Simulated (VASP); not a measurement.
# YNiC2 (Amm2) in VASP: further runs, part 2 of 2

VASP 6.6.1.

### 3 Relaxation of cell and atoms, rev-vdW-DF2, collinear spin, ferromagnetic start

File INCAR:

```
SYSTEM = YNiC2
PREC = Accurate ; ENCUT = 600
EDIFF = 1E-6 ; ISMEAR = -1
SIGMA = 0.05 ; LREAL = .False.
LASPH = .True. ; NELM = 150
ALGO = Fast ; ISIF = 3
LWAVE = .False. ; LCHARG = .False.
ISPIN = 2 ; MAGMOM = 0 1 0 0
LORBIT = 11 ; LMAXMIX = 4
GGA = MK ; LUSE_VDW = .True.
AGGAC = 0.0 ; PARAM1 = 0.1234
PARAM2 = 0.711357 ; ZAB_VDW = -1.8867
IBRION = 2 ; NSW = 60
EDIFFG = -0.01
```

File KPOINTS:

```
Automatic mesh
0
Gamma
  5 6 6
  0 0 0
```

File POSCAR:

```
YNiC2
1.0
    3.6105177600      0.0000000000      0.0000000000
    0.0000000000      2.2427958100      2.9912346600
    0.0000000000     -2.2427958100      2.9912346600
Y Ni C
1 1 2
Direct
    0.0000000000      0.0031364700      0.0031364700
    0.5000000000      0.6134320900      0.6134320900
    0.5000000000      0.1505910600      0.4558403800
    0.5000000000      0.4558403800      0.1505910600
```

Potentials or basis: VASP PAW PBE potentials, release 64 (Y_sv, Ni, C).

Launch:

```sh
$ cat potpaw_PBE.64/Y_sv/POTCAR potpaw_PBE.64/Ni/POTCAR potpaw_PBE.64/C/POTCAR > POTCAR
$ mpirun -np 1 vasp_std > vasp.out
```

OUTCAR:

```text
SYSTEM = YNiC2
   PREC = Accurate
   ENCUT = 600
   EDIFF = 1E-6
   ISMEAR = -1
   LREAL = .False.
   LASPH = .True.
   NELM = 150
   ISIF = 3
   ISPIN = 2
   LORBIT = 11
   GGA = MK
   IBRION = 2
   NSW = 60
   EDIFFG = -0.01

 ion  position               nearest neighbor table
   1  0.000  0.003  0.003-   3 2.64   4 2.64   3 2.64   4 2.64   3 2.67   4 2.67   3 2.67   4 2.67
                             2 2.95   2 2.95   2 2.95   2 2.95   2 2.95   2 2.95
   2  0.500  0.613  0.613-   3 1.93   4 1.93   3 1.98   4 1.98   1 2.95   1 2.95   1 2.95   1 2.95
                             1 2.95   1 2.95
   3  0.500  0.151  0.456-   4 1.37   2 1.93   2 1.98   1 2.64   1 2.64   1 2.67   1 2.67
   4  0.500  0.456  0.151-   3 1.37   2 1.93   2 1.98   1 2.64   1 2.64   1 2.67   1 2.67

  LATTYP: Found a base centered orthorhombic cell.
 ALAT       =     4.4855916200
 B/A-ratio  =     1.3337079759
 C/A-ratio  =     0.8049145053

  Lattice vectors:

 A1 = (   0.0000000000,   2.2427958100,  -2.9912346600)
 A2 = (   0.0000000000,   2.2427958100,   2.9912346600)
 A3 = (   3.6105177600,   0.0000000000,   0.0000000000)

Analysis of symmetry for initial positions (statically):
=====================================================================
 Subroutine PRICEL returns:
 Original cell was already a primitive cell.

 Routine SETGRP: Setting up the symmetry group for a
 base centered orthorhombic supercell.

 Subroutine GETGRP returns: Found  4 space group operations
 (whereof  4 operations were pure point group operations)
 out of a pool of  8 trial point group operations.

The static configuration has the point symmetry C_2v.

Analysis of symmetry for dynamics (positions and initial velocities):
[... 391 lines left out ...]

 Free energy of the ion-electron system (eV)
  ---------------------------------------------------
  ext. energy  EPLUGINS =         0.00000000
  ---------------------------------------------------
  free energy    TOTEN  =       -25.70610130 eV

  energy without entropy =      -25.69352011  energy(sigma->0) =      -25.69981071

 E-fermi :   6.8842     XC(G=0): -11.7792

 val. band max:        6.8397137750   @ k =   0.2000  -0.3333   0.1667
 cond. band min:       6.8863792696   @ k =   0.4000   0.3333   0.3333
 fundamental gap:      0.0466654947
 Fermi energy:         6.8842319986

 spin component 1

 k-point     1 :       0.0000    0.0000    0.0000
  band No.  band energies     occupation
      1     -35.6940      1.00000
      2     -15.7216      1.00000
      3     -15.6574      1.00000
      4     -15.6232      1.00000
      5      -8.9849      1.00000
      6      -1.5108      1.00000
[... 517 lines left out ...]
     18      11.0062      0.00000
     19      11.9532      0.00000

 [... further k-points ...]

 spin component 2

 k-point     1 :       0.0000    0.0000    0.0000
  band No.  band energies     occupation
      1     -35.6940      1.00000
      2     -15.7216      1.00000
      3     -15.6574      1.00000
      4     -15.6232      1.00000
      5      -8.9849      1.00000
      6      -1.5108      1.00000
[... 554 lines left out ...]
  energy  without entropy=      -25.6935201144  energy(sigma->0) =      -25.69981071

Total vdW correction in eV:      3.8987885

 reached required accuracy - stopping structural energy minimisation

 total charge

# of ion       s       p       d       f       tot
--------------------------------------------------
    1        2.171   6.423   1.055   0.071   9.720
    2        0.524   0.720   8.441   0.000   9.685
    3        0.869   1.603   0.000   0.000   2.471
    4        0.869   1.603   0.000   0.000   2.471
--------------------------------------------------
tot          4.432  10.348   9.496   0.071  24.347

 magnetization (x)

# of ion       s       p       d       f       tot
--------------------------------------------------
    1       -0.000   0.000   0.000  -0.000   0.000
    2        0.000   0.000   0.000   0.000   0.000
    3       -0.000  -0.000   0.000   0.000  -0.000
    4       -0.000  -0.000   0.000   0.000  -0.000
--------------------------------------------------
tot         -0.000  -0.000   0.000  -0.000   0.000
```

CONTCAR:

```text
YNiC2
   1.00000000000000
     3.5722802300884391    0.0000000000000000    0.0000000000000000
     0.0000000000000000    2.2477937971807904    2.9995896848164492
     0.0000000000000000   -2.2477937971807904    2.9995896848164492
  Y               Ni              C
     1     1     2
Direct
     0.0000000000000000    0.0023259749433374    0.0023259749433374
     0.5000000000000000    0.6143746816513719    0.6143746816513719
     0.5000000000000000    0.1509478509995232    0.4553514924057668
     0.5000000000000000    0.4553514924057668    0.1509478509995232

  0.00000000E+00  0.00000000E+00  0.00000000E+00
  0.00000000E+00  0.00000000E+00  0.00000000E+00
  0.00000000E+00  0.00000000E+00  0.00000000E+00
  0.00000000E+00  0.00000000E+00  0.00000000E+00
```

It took 23 min on 1 thread of AMD EPYC 7R13 (Zen 3), shared host; peak memory 0.42 GiB.

Results:

* Free energy: -25.7061 eV
* Relaxed volume: 12.04 Å³/atom
* Relaxed cell: a = 3.572 Å, b = 3.748 Å, c = 3.748 Å, α = 73.69°, β = 90.00°, γ = 90.00°
* Space group after relaxing (to 0.05 Å): Amm2 (No. 38)
* Energy gained by relaxing: 1.0 meV/atom
* Ionic steps: 16
* Pressure after relaxing: 0.0 GPa
* Largest force after relaxing: 0.010 eV/Å
* Band gap on the k mesh: none (metal or under the smearing width)
* Net moment: 0.00 μB per cell
* Valence electrons inside the program's atomic spheres: Y 9.72; Ni 9.69; C 2.47

Forces on the atoms (eV/Å):
```
Y    0.000  0.000 -0.007
Ni   0.000  0.000  0.003
C    0.000 -0.010  0.002
C    0.000  0.010  0.002
```

The path:
| step | energy change (eV) | largest force (eV/Å) | pressure (GPa) | volume (Å³) |
| --- | --- | --- | --- | --- |
| 1 | 0.0000 | 0.1392 | -0.34 | 48.44 |
| 2 | -0.0031 | 0.1618 | -0.23 | 48.26 |
| 3 | -0.0031 | 0.1746 | -0.36 | 48.25 |
| 4 | -0.0014 | 0.4069 | 1.08 | 47.97 |
| 5 | -0.0037 | 0.0493 | 0.28 | 48.16 |
| 6 | -0.0039 | 0.0271 | -0.12 | 48.22 |
| 7 | -0.0039 | 0.0271 | -0.02 | 48.20 |
| 8 | -0.0040 | 0.0413 | -0.19 | 48.20 |
| 9 | -0.0040 | 0.0195 | -0.13 | 48.20 |
| 10 | -0.0040 | 0.0197 | -0.08 | 48.18 |
| 11 | -0.0040 | 0.0214 | 0.18 | 48.16 |
| 12 | -0.0040 | 0.0197 | 0.04 | 48.17 |
| 13 | -0.0040 | 0.0201 | -0.07 | 48.17 |
| 14 | -0.0040 | 0.0199 | 0.01 | 48.17 |
| 15 | -0.0040 | 0.0066 | 0.27 | 48.17 |
| 16 | -0.0040 | 0.0098 | -0.01 | 48.17 |

Final structure:
```yaml
crystal:
  lattice:
    - [3.57228, 0.00000, 0.00000]
    - [0.00000, 2.24779, 2.99959]
    - [0.00000, -2.24779, 2.99959]
  atoms:
    - { symbol: Y, position: [0.00000, 0.00233, 0.00233] }
    - { symbol: Ni, position: [0.50000, 0.61437, 0.61437] }
    - { symbol: C, position: [0.50000, 0.15095, 0.45535] }
    - { symbol: C, position: [0.50000, 0.45535, 0.15095] }
```

Levels at points of the mesh, in eV from the Fermi level:
Spin up:
| k point | band 12 | band 13 | band 14 | band 15 | band 16 | band 17 |
| --- | --- | --- | --- | --- | --- | --- |
| (0.00, 0.00, 0.00) | -2.36 | -2.06 | -1.29 | 0.41 | 0.41 | 1.87 |
| (0.00, 0.50, 0.00) | -2.63 | -2.05 | -1.61 | 0.13 | 1.32 | 2.40 |
| (0.00, 0.50, 0.50) | -3.21 | -2.31 | -1.21 | 1.37 | 1.68 | 2.69 |
Spin down:
```tsv
k point	band 11	band 12	band 13	band 14	band 15	band 16	band 17	band 18
(0.00, 0.00, 0.00)	-2.69	-2.36	-2.06	-1.29	0.41	0.41	1.87	3.58
(0.00, 0.50, 0.00)	-2.95	-2.63	-2.05	-1.61	0.13	1.32	2.40	3.55
(0.00, 0.50, 0.50)	-3.42	-3.21	-2.31	-1.21	1.37	1.68	2.69	3.59
```

Caveat: the PAW data sets were made with another functional, which shifts forces and pressure a little.
